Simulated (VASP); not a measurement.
## BiP: pressure against volume, fitted and tested on a withheld row

System: BiP, 1 Bi and 1 P in the cell, space group P4mm. It takes the structure of a Materials Project entry for Bi (space group 229 there), with some of its atoms replaced by other elements, volume scaled by an estimate. From the study “BiP with RPBE: from relaxation to properties”.

Method: RPBE; plane waves and PAW (Bi_d, P); invented cell (VASP 6.6.1). Settings shared by all rows: PAW datasets (Bi_d, P), PAW release PBE 64, 7×7×7 k-mesh, ENCUT 400 eV, ISMEAR 0, SIGMA 0.05 eV. Spin-orbit coupling is left out, and with elements this heavy it would split and shift bands near the Fermi level. The k-sampling is coarse for a metal, so the Fermi level, pressures and the shape of the cell carry errors. All values are for a static lattice at zero temperature.

Each row is one run; the cell is scaled evenly and the fractional positions agree within 0.0002.

The table, with one value held back:

| volume (Å³/atom) | pressure (GPa) |
| --- | --- |
| 22.061 | 4.433 |
| 22.53 | 2.786 |
| 23 | 1.328 |
| 23.469 | -0.018 |
| 23.938 | -1.270 |
| 24.408 | ? |
| 24.877 | -3.478 |

**Question.** Fit the rows given and predict the pressure at volume = 24.408 Å³/atom.

**Law.** The bulk modulus is B = −dP/d ln V, and it changes with volume, so the pressure is fitted as a parabola in u = ln(V/23.469). In symbols, P = c0 + c1 u + c2 u², with pressure in GPa.

**Fit.** Least squares on 6 rows gives c0 = -0.029231, c1 = -65.2803 and c2 = 106.244.

| volume (Å³/atom) | u | computed | fit | computed − fit |
| --- | --- | --- | --- | --- |
| 22.061 | -0.061869 | 4.433 | 4.4163 | 0.0167 |
| 22.53 | -0.040833 | 2.786 | 2.8135 | -0.0275 |
| 23 | -0.020186 | 1.328 | 1.3318 | -0.0038 |
| 23.469 | 0 | -0.018 | -0.0292 | 0.0112 |
| 23.938 | 0.019787 | -1.270 | -1.2793 | 0.0093 |
| 24.877 | 0.058263 | -3.478 | -3.4720 | -0.0060 |

At V = 23.469, where u = 0, the slope gives B = −dP/d ln V = 65.3 GPa. The fit crosses zero pressure at u = -4.5e-4, V = 23.46 Å³/atom.

Shape and fractional positions are held, so this modulus can lie above that of a cell free to relax.

**Prediction.** At volume = 24.408 Å³/atom, u = 0.039231, so the law predicts -2.4267 GPa. The computed value is -2.423 GPa, 0.0037 above the prediction (0.2 % of it). The row lies between fitted rows, so this is an interpolation. The miss is smaller than the rms residual of the fit, 0.0147.

Wall times in the study that this comes from, which may hold more runs than are used here (VASP, SCF, RPBE, BiP, 2 atoms, k-mesh 7×7×7, cutoff 400 eV): 4 runs, 8.2 to 8.6 s each, on 1 MPI rank of Intel Xeon Platinum 8259CL at 2.50GHz (Skylake/Cascade Lake), shared host.

[Hosts, paths, dates, database ids (printed as entryN), source tags and the programs' standing remarks are cut or masked in the printed files.]

[A measured line is paired with the nearest computed mode of its activity, which favours agreement.]

[In band tables of VASP the shares of atoms and orbitals are scaled to a sum of 1 inside the atoms' spheres.]
